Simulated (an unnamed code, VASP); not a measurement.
# Cross-check of KTaO3 between VASP and the unnamed code

Aim: how closely do two programs agree when they are given the same cell, functional and k mesh? The cell is taken from a series of runs on this material, whose earlier steps may have relaxed, scaled, displaced or heated it; both programs get it as it stands.

Method: plane waves, with VASP 6.6.1 beside it; zone-centre phonons at PBEsol with D3(BJ), in the unnamed code.

### 1. The starting structure

Symmetry: Pm-3m, No. 221, cubic system. Conventional cell: a = 3.971 Å, b = 3.971 Å, c = 3.971 Å, α = 90.00°, β = 90.00°, γ = 90.00°. Nearest to Ta lie 6 O at 1.99 Å. Nearest to K lie 12 O at 2.81 Å. Nearest to O lie 2 Ta at 1.99 Å and 4 K at 2.81 Å. Farther neighbours and most contacts between anions are not listed.

Structure file:

```cif
data_structure
_symmetry_space_group_name_H-M 'P 1'
_symmetry_Int_Tables_number 1
_cell_length_a 3.9709
_cell_length_b 3.9709
_cell_length_c 3.9709
_cell_angle_alpha 90.000
_cell_angle_beta 90.000
_cell_angle_gamma 90.000
_cell_volume 62.61
loop_
_atom_site_label
_atom_site_type_symbol
_atom_site_fract_x
_atom_site_fract_y
_atom_site_fract_z
_atom_site_occupancy
Ta1 Ta 0.00000 0.00000 0.00000 1
K2 K 0.50000 0.50000 0.50000 1
O3 O 0.00000 0.00000 0.50000 1
O4 O 0.00000 0.50000 0.00000 1
O5 O 0.50000 0.00000 0.00000 1
```

### 2. VASP: zone-centre phonons, PBEsol with D3(BJ)

Second derivatives magnify differences that forces hide, and they need a tight electronic threshold.

Lines of VASP's logs that name or quote its potential files are left out.

INCAR

```
SYSTEM = KTaO3
PREC = Accurate
ENCUT = 520
EDIFF = 1E-08
NELM = 100
ISMEAR = 0
SIGMA = 0.03
LREAL = .FALSE.
ALGO = Normal
GGA = PS
IVDW = 12
NBANDS = 25
LASPH = .TRUE.
LORBIT = 11
LWAVE = .FALSE.
LCHARG = .FALSE.
KPAR = 2
ISIF = 2
IBRION = 6
NFREE = 2
POTIM = 0.015
NSW = 1
```

POSCAR

```
KTaO3
1.0
    3.9708861236      0.0000000000      0.0000000000
    0.0000000000      3.9708861236      0.0000000000
    0.0000000000      0.0000000000      3.9708861236
Ta K O
1 1 3
Direct
    0.0000000000      0.0000000000      0.0000000000
    0.5000000000      0.5000000000      0.5000000000
    0.0000000000      0.0000000000      0.5000000000
    0.0000000000      0.5000000000      0.0000000000
    0.5000000000      0.0000000000      0.0000000000
```

KPOINTS

```
Automatic mesh
0
Gamma
6 6 6
0 0 0
```

PAW data sets: Ta_pv, K_sv and O (PBE family, release 64).

Launch:

```sh
mpirun -np 2 vasp_std
```

Numbers of over 12 decimals in the logs are rounded to 6 here.

The program printed:

```text
[banner, memory and clock lines left out]
running    2 mpi-ranks, on    1 nodes
 distrk:  each k-point on    1 cores,    2 groups
 distr:  one band on    1 cores,    1 groups

 POSCAR found type information on POSCAR TaK O
 POSCAR found :  3 types and       5 ions
|                                                                             |
|               ----> ADVICE to this user running VASP <----                  |
|                                                                             |
|     You enforced a specific xc type in the INCAR file but a different       |
|     [... a line on the potential file left out ...]
|     I HOPE YOU KNOW WHAT YOU ARE DOING!                                     |
|                                                                             |

 LDA part: xc-table for (Slater+PW92), standard interpolation
 POSCAR, INCAR and KPOINTS ok, starting setup
 FFT: planning ... GRIDC
 FFT: planning ... GRID_SOFT
 FFT: planning ... GRID
 WAVECAR not read
 entering main loop
       N       E                     dE             d eps       ncg     rms          rms(c)
DAV:   1     0.323726879680E+03    0.32373E+03   -0.21058E+04  1000   0.152E+03
DAV:   2    -0.323313159791E+02   -0.35606E+03   -0.34758E+03  1201   0.431E+02
DAV:   3    -0.499970122786E+02   -0.17666E+02   -0.17603E+02  1405   0.939E+01
DAV:   4    -0.506733258315E+02   -0.67631E+00   -0.67556E+00  1663   0.115E+01
DAV:   5    -0.506787875872E+02   -0.54618E-02   -0.54612E-02  1358   0.897E-01    0.348E+01
DAV:   6    -0.431466639222E+02    0.75321E+01   -0.35318E+01  1271   0.409E+01    0.141E+01
DAV:   7    -0.429873308212E+02    0.15933E+00   -0.20268E+00  1251   0.909E+00    0.933E+00
DAV:   8    -0.429222342276E+02    0.65097E-01   -0.36004E-01  1344   0.500E+00    0.201E+00
DAV:   9    -0.429114891134E+02    0.10745E-01   -0.29136E-02  1271   0.129E+00    0.262E-01
DAV:  10    -0.429104736550E+02    0.10155E-02   -0.92980E-03  1421   0.656E-01    0.495E-02
DAV:  11    -0.429104865741E+02   -0.12919E-04   -0.49114E-04  1342   0.155E-01    0.286E-02
DAV:  12    -0.429105075662E+02   -0.20992E-04   -0.38558E-05  1510   0.492E-02    0.747E-03
DAV:  13    -0.429105064327E+02    0.11336E-05   -0.45035E-06  1286   0.166E-02    0.544E-03
DAV:  14    -0.429105063009E+02    0.13176E-06   -0.92736E-07  1342   0.594E-03    0.159E-03
DAV:  15    -0.429105063413E+02   -0.40404E-07   -0.11911E-07  1279   0.248E-03    0.531E-04
DAV:  16    -0.429105062990E+02    0.42294E-07   -0.17433E-08  1047   0.994E-04    0.141E-04
DAV:  17    -0.429105062950E+02    0.39868E-08   -0.13034E-09   802   0.284E-04
   1 F= -.44073040E+02 E0= -.44073040E+02  d E =-.321799E-12
[... from here on, the cycles between the ionic steps are left out ...]
   2 F= -.44072675E+02 E0= -.44072675E+02  d E =-.257631E-35
   3 F= -.44072675E+02 E0= -.44072675E+02  d E =-.395221E-30
   4 F= -.44072580E+02 E0= -.44072580E+02  d E =-.774943E-28
   5 F= -.44072580E+02 E0= -.44072580E+02  d E =-.739899E-27
   6 F= -.44072542E+02 E0= -.44072542E+02  d E =-.221186E-26
   7 F= -.44072542E+02 E0= -.44072542E+02  d E =-.289952E-26
   8 F= -.44071519E+02 E0= -.44071519E+02  d E =-.323497E-26
 Finite differences progress:
  Degree of freedom:   4/  4
  Displacement:        1/  2
  Total:               7/  8
 bond charge predicted
       N       E                     dE             d eps       ncg     rms          rms(c)
DAV:   1    -0.429076406475E+02    0.13449E-02   -0.40538E+00  2005   0.108E+01    0.326E-01
DAV:   2    -0.429097822227E+02   -0.21416E-02   -0.51311E-02  2355   0.131E+00    0.166E-01
DAV:   3    -0.429089910789E+02    0.79114E-03   -0.29802E-03  2506   0.345E-01    0.672E-02
DAV:   4    -0.429089902674E+02    0.81149E-06   -0.42021E-04  2474   0.118E-01    0.351E-02
DAV:   5    -0.429089864687E+02    0.37987E-05   -0.15469E-05  2589   0.295E-02    0.156E-02
DAV:   6    -0.429089856158E+02    0.85296E-06   -0.30347E-06  2522   0.141E-02    0.354E-03
DAV:   7    -0.429089855420E+02    0.73769E-07   -0.56006E-07  2425   0.525E-03    0.135E-03
DAV:   8    -0.429089855527E+02   -0.10685E-07   -0.82234E-08  2621   0.206E-03    0.476E-04
DAV:   9    -0.429089855563E+02   -0.36562E-08   -0.11871E-08  1955   0.730E-04
   9 F= -.44071519E+02 E0= -.44071519E+02  d E =-.327194E-26
 Finite differences progress:
  Degree of freedom:   4/  4
  Displacement:        2/  2
  Total:               8/  8
```

Parts of OUTCAR (step 2):

```text
ion  position               nearest neighbor table
   1  0.000  0.000  0.000-   3 1.99   4 1.99   5 1.99   3 1.99   4 1.99   5 1.99   2 3.44   2 3.44
                             2 3.44   2 3.44   2 3.44   2 3.44   2 3.44   2 3.44
   2  0.500  0.500  0.500-   3 2.81   4 2.81   5 2.81   4 2.81   5 2.81   3 2.81   5 2.81   5 2.81
                             3 2.81   4 2.81   4 2.81   3 2.81   1 3.44   1 3.44   1 3.44   1 3.44
   3  0.000  0.000  0.500-   1 1.99   1 1.99   2 2.81   2 2.81   2 2.81   2 2.81
   4  0.000  0.500  0.000-   1 1.99   1 1.99   2 2.81   2 2.81   2 2.81   2 2.81
   5  0.500  0.000  0.000-   1 1.99   1 1.99   2 2.81   2 2.81   2 2.81   2 2.81

  LATTYP: Found a simple cubic cell.
 ALAT       =     3.9708861236

 Subroutine GETGRP returns: Found 48 space group operations
 (whereof 48 operations were pure point group operations)

The static configuration has the point symmetry O_h .

 Found     20 irreducible k-points:

   k-points           NKPTS =     20   k-points in BZ     NKDIM =     20   number of bands    NBANDS=     25

   dimension x,y,z NGX =    30 NGY =   30 NGZ =   30
   dimension x,y,z NGXF=    60 NGYF=   60 NGZF=   60

   ENCUT  =  520.0 eV  38.22 Ry    6.18 a.u.   7.38  7.38  7.38*2*pi/ulx,y,z

   NELECT =      38.0000    total number of electrons

 k-points in reciprocal lattice and weights: Automatic mesh
   0.00000000  0.00000000  0.00000000       0.005
   0.16666667  0.00000000  0.00000000       0.028
   0.33333333  0.00000000  0.00000000       0.028
   0.50000000  0.00000000  0.00000000       0.014
   0.16666667  0.16666667  0.00000000       0.056
   0.33333333  0.16666667  0.00000000       0.111
   0.50000000  0.16666667  0.00000000       0.056
   0.33333333  0.33333333  0.00000000       0.056
   0.50000000  0.33333333  0.00000000       0.056
[...]
0.50000000  0.50000000  0.33333333       0.028
   0.50000000  0.50000000  0.50000000       0.005

 Edisp (eV)   -1.16253

 average (electrostatic) potential at core
       1 -40.2994       2 -32.4335       3 -71.7777       4 -71.7754       5 -71.7754

 E-fermi :   1.9714

 k-point     1 :       0.0000    0.0000    0.0000
  band No.  band energies     occupation
    ...
     15       0.6570      2.00000
     16       0.6591      2.00000
     17       1.1359      2.00000
     18       1.1365      2.00000
     19       1.1365      2.00000
     20       3.8651      0.00000
     21       3.8675      0.00000
     22       3.8675      0.00000
     23       8.3004      0.00000
     24       8.6584      0.00000
    ...

 k-point     2 :       0.1667    0.0000    0.0000
  band No.  band energies     occupation
    ...
     15       0.2461      2.00000
     16       0.4347      2.00000
     17       0.5295      2.00000
     18       1.0179      2.00000
     19       1.0189      2.00000
     20       3.9081      0.00000
     21       4.6949      0.00000
     22       4.6959      0.00000
     23       8.6743      0.00000
     24       8.7524      0.00000
    ...

 k-point     3 :       0.3333    0.0000    0.0000
  band No.  band energies     occupation
    ...
     15      -0.3732      2.00000
     16      -0.2304      2.00000
     17       0.2869      2.00000
     18       0.9321      2.00000
     19       0.9330      2.00000
     20       3.9924      0.00000
     21       6.1161      0.00000
     22       6.1162      0.00000
     23       8.6939      0.00000
     24       9.6871      0.00000
    ...

 POSITION                                       TOTAL-FORCE (eV/Angst)
 -----------------------------------------------------------------------------------
      0.00000      0.00000      0.00000        -0.000000      0.000000     -0.032594
      1.98544      1.98544      1.98544        -0.000000      0.000000     -0.010621
      0.00000      0.00000      1.97044         0.000000      0.000000      0.203324
      0.00000      1.98544      0.00000         0.000000      0.000000     -0.080055
      1.98544      0.00000      0.00000         0.000000      0.000000     -0.080055
 -----------------------------------------------------------------------------------
    total drift:                               -0.000000     -0.000000     -0.000268

  FREE ENERGIE OF THE ION-ELECTRON SYSTEM (eV)
  ---------------------------------------------------
  free  energy   TOTEN  =       -44.0715187988 eV

  energy  without entropy=      -44.0715187988  energy(sigma->0) =      -44.07151880

 Eigenvectors and eigenvalues of the dynamical matrix
 ----------------------------------------------------

   1 f  =   16.597918 THz   104.287795 2PiTHz  553.646951 cm-1    68.643443 meV
             X         Y         Z           dx          dy          dz
      0.000000  0.000000  0.000000    -0.038799    0.003060   -0.000000
      1.985443  1.985443  1.985443    -0.008631    0.000681   -0.000000
      0.000000  0.000000  1.985443    -0.357433    0.028188   -0.000000
      0.000000  1.985443  0.000000    -0.357433   -0.067689    0.000000
      1.985443  0.000000  0.000000     0.858325    0.028188    0.000000

   2 f  =   16.597918 THz   104.287795 2PiTHz  553.646951 cm-1    68.643443 meV
             X         Y         Z           dx          dy          dz
      0.000000  0.000000  0.000000     0.003060    0.038799   -0.000000
      1.985443  1.985443  1.985443     0.000681    0.008631   -0.000000
      0.000000  0.000000  1.985443     0.028188    0.357433    0.000000
      0.000000  1.985443  0.000000     0.028188   -0.858325   -0.000000
      1.985443  0.000000  0.000000    -0.067689    0.357433    0.000000

   3 f  =   16.597918 THz   104.287795 2PiTHz  553.646951 cm-1    68.643443 meV
             X         Y         Z           dx          dy          dz
      0.000000  0.000000  0.000000    -0.000000   -0.000000   -0.038919
      1.985443  1.985443  1.985443    -0.000000   -0.000000   -0.008658
      0.000000  0.000000  1.985443    -0.000000   -0.000000    0.860990
      0.000000  1.985443  0.000000    -0.000000    0.000000   -0.358543
      1.985443  0.000000  0.000000     0.000000   -0.000000   -0.358543

   4 f  =    7.482689 THz    47.015125 2PiTHz  249.595654 cm-1    30.945903 meV
             X         Y         Z           dx          dy          dz
      0.000000  0.000000  0.000000     0.000000   -0.000000   -0.000000
      1.985443  1.985443  1.985443     0.000000    0.000000   -0.000000
      0.000000  0.000000  1.985443    -0.006290   -0.153981    0.000000
      0.000000  1.985443  0.000000     0.006290   -0.000000    0.690109
      1.985443  0.000000  0.000000    -0.000000    0.153981   -0.690109

   5 f  =    7.482689 THz    47.015125 2PiTHz  249.595654 cm-1    30.945903 meV
             X         Y         Z           dx          dy          dz
      0.000000  0.000000  0.000000     0.000000    0.000000    0.000000
      1.985443  1.985443  1.985443    -0.000000   -0.000000   -0.000000
      0.000000  0.000000  1.985443    -0.706128   -0.034404    0.000000
      0.000000  1.985443  0.000000     0.706128    0.000000   -0.014113
      1.985443  0.000000  0.000000     0.000000    0.034404    0.014113

   6 f  =    7.482689 THz    47.015125 2PiTHz  249.595654 cm-1    30.945903 meV
             X         Y         Z           dx          dy          dz
      0.000000  0.000000  0.000000     0.000000   -0.000000    0.000000
      1.985443  1.985443  1.985443    -0.000000    0.000000   -0.000000
      0.000000  0.000000  1.985443     0.036650   -0.689279   -0.000000
      0.000000  1.985443  0.000000    -0.036650   -0.000000   -0.153462
      1.985443  0.000000  0.000000    -0.000000    0.689279    0.153462

   7 f  =    5.610867 THz    35.254117 2PiTHz  187.158377 cm-1    23.204671 meV
             X         Y         Z           dx          dy          dz
      0.000000  0.000000  0.000000     0.103549   -0.172623    0.024321
      1.985443  1.985443  1.985443    -0.454328    0.757395   -0.106710
      0.000000  0.000000  1.985443     0.127291   -0.212202    0.024927
      0.000000  1.985443  0.000000     0.127291   -0.176922    0.029897
      1.985443  0.000000  0.000000     0.106128   -0.212202    0.029897

   8 f  =    5.610867 THz    35.254117 2PiTHz  187.158377 cm-1    23.204671 meV
             X         Y         Z           dx          dy          dz
      0.000000  0.000000  0.000000     0.011867   -0.021242   -0.201297
      1.985443  1.985443  1.985443    -0.052069    0.093202    0.883205
      0.000000  0.000000  1.985443     0.014588   -0.026113   -0.206310
      0.000000  1.985443  0.000000     0.014588   -0.021771   -0.247451
      1.985443  0.000000  0.000000     0.012163   -0.026113   -0.247451

   9 f  =    5.610867 THz    35.254117 2PiTHz  187.158377 cm-1    23.204671 meV
             X         Y         Z           dx          dy          dz
      0.000000  0.000000  0.000000    -0.173924   -0.104224    0.000745
      1.985443  1.985443  1.985443     0.763101    0.457290   -0.003268
      0.000000  0.000000  1.985443    -0.213801   -0.128121    0.000763
      0.000000  1.985443  0.000000    -0.213801   -0.106819    0.000916
      1.985443  0.000000  0.000000    -0.178255   -0.128121    0.000916

  10 f  =    3.092509 THz    19.430807 2PiTHz  103.154994 cm-1    12.789584 meV
             X         Y         Z           dx          dy          dz
      0.000000  0.000000  0.000000     0.018748   -0.018266   -0.534193
      1.985443  1.985443  1.985443    -0.008740    0.008516    0.249038
      0.000000  0.000000  1.985443    -0.017473    0.017024    0.393019
      0.000000  1.985443  0.000000    -0.017473    0.013439    0.497875
      1.985443  0.000000  0.000000    -0.013793    0.017024    0.497875

  11 f  =    3.092509 THz    19.430807 2PiTHz  103.154994 cm-1    12.789584 meV
             X         Y         Z           dx          dy          dz
      0.000000  0.000000  0.000000     0.254255    0.470479   -0.007165
      1.985443  1.985443  1.985443    -0.118532   -0.219335    0.003340
      0.000000  0.000000  1.985443    -0.236969   -0.438493    0.005271
      0.000000  1.985443  0.000000    -0.236969   -0.346142    0.006678
      1.985443  0.000000  0.000000    -0.187062   -0.438493    0.006678

  12 f  =    3.092509 THz    19.430807 2PiTHz  103.154994 cm-1    12.789584 meV
             X         Y         Z           dx          dy          dz
      0.000000  0.000000  0.000000     0.470160   -0.253699    0.025175
      1.985443  1.985443  1.985443    -0.219186    0.118273   -0.011737
      0.000000  0.000000  1.985443    -0.438195    0.236451   -0.018522
      0.000000  1.985443  0.000000    -0.438195    0.186653   -0.023464
      1.985443  0.000000  0.000000    -0.345908    0.236451   -0.023464

  13 f/i=    0.014470 THz     0.090915 2PiTHz    0.482652 cm-1     0.059841 meV
             X         Y         Z           dx          dy          dz
      0.000000  0.000000  0.000000     0.521609    0.629498   -0.054611
      1.985443  1.985443  1.985443     0.243507    0.293874   -0.025495
      0.000000  0.000000  1.985443     0.157034    0.189514   -0.016418
      0.000000  1.985443  0.000000     0.157034    0.189249   -0.016441
      1.985443  0.000000  0.000000     0.156814    0.189514   -0.016441

  14 f/i=    0.014470 THz     0.090915 2PiTHz    0.482652 cm-1     0.059841 meV
             X         Y         Z           dx          dy          dz
      0.000000  0.000000  0.000000    -0.631706    0.517954   -0.063219
      1.985443  1.985443  1.985443    -0.294905    0.241801   -0.029513
      0.000000  0.000000  1.985443    -0.190179    0.155933   -0.019006
      0.000000  1.985443  0.000000    -0.190179    0.155715   -0.019032
      1.985443  0.000000  0.000000    -0.189913    0.155933   -0.019032

  15 f/i=    0.014470 THz     0.090915 2PiTHz    0.482652 cm-1     0.059841 meV
             X         Y         Z           dx          dy          dz
      0.000000  0.000000  0.000000     0.014048   -0.082351   -0.815074
      1.985443  1.985443  1.985443     0.006558   -0.038445   -0.380509
      0.000000  0.000000  1.985443     0.004229   -0.024792   -0.245040
      0.000000  1.985443  0.000000     0.004229   -0.024758   -0.245383
      1.985443  0.000000  0.000000     0.004223   -0.024792   -0.245383

 ELASTIC MODULI CONTR FROM IONIC RELAXATION (kBar)
 Direction    XX          YY          ZZ          XY          YZ          ZX
 --------------------------------------------------------------------------------
 XX           0.0000      0.0000      0.0000      0.0000      0.0000      0.0000
 YY           0.0000      0.0000      0.0000      0.0000      0.0000      0.0000
 ZZ           0.0000      0.0000      0.0000      0.0000      0.0000      0.0000
 XY           0.0000      0.0000      0.0000      0.0000      0.0000      0.0000
 YZ           0.0000      0.0000      0.0000      0.0000      0.0000      0.0000
 ZX           0.0000      0.0000      0.0000      0.0000      0.0000      0.0000
 --------------------------------------------------------------------------------

 total charge
# of ion       s       p       d       tot
------------------------------------------
    1        0.354   6.372   2.094   8.819
    2        1.961   5.588   0.051   7.599
    3        1.559   3.509   0.000   5.067
    4        1.559   3.509   0.000   5.067
    5        1.559   3.509   0.000   5.067
--------------------------------------------------
tot          6.990  22.486   2.145  31.621

[... 3 further parts left out ...]
```

CONTCAR:

```
KTaO3
   1.00000000000000
     3.9708861236000002    0.0000000000000000    0.0000000000000000
     0.0000000000000000    3.9708861236000002    0.0000000000000000
     0.0000000000000000    0.0000000000000000    3.9708861236000002
  Ta              K               O
     1     1     3
Direct
     0.0000000000000000    0.0000000000000000    0.0000000000000000
     0.5000000000000000    0.5000000000000000    0.5000000000000000
     0.0000000000000000    0.0000000000000000    0.4962225056239082
     0.0000000000000000    0.5000000000000000    0.0000000000000000
     0.5000000000000000    0.0000000000000000    0.0000000000000000
```

(Continued in part 2 of 2.)

[Lines on the potential files, build, host, timing and source positions are cut from VASP's logs without a mark.]

[Logs are printed without paths, hosts, clocks, repeated set-up lines and the standing remarks that a program may print on its own settings, such as how far it seeks lower states.]

[Hosts, paths, dates, database ids (printed as entryN), source tags and the programs' standing remarks are cut or masked in the printed files.]
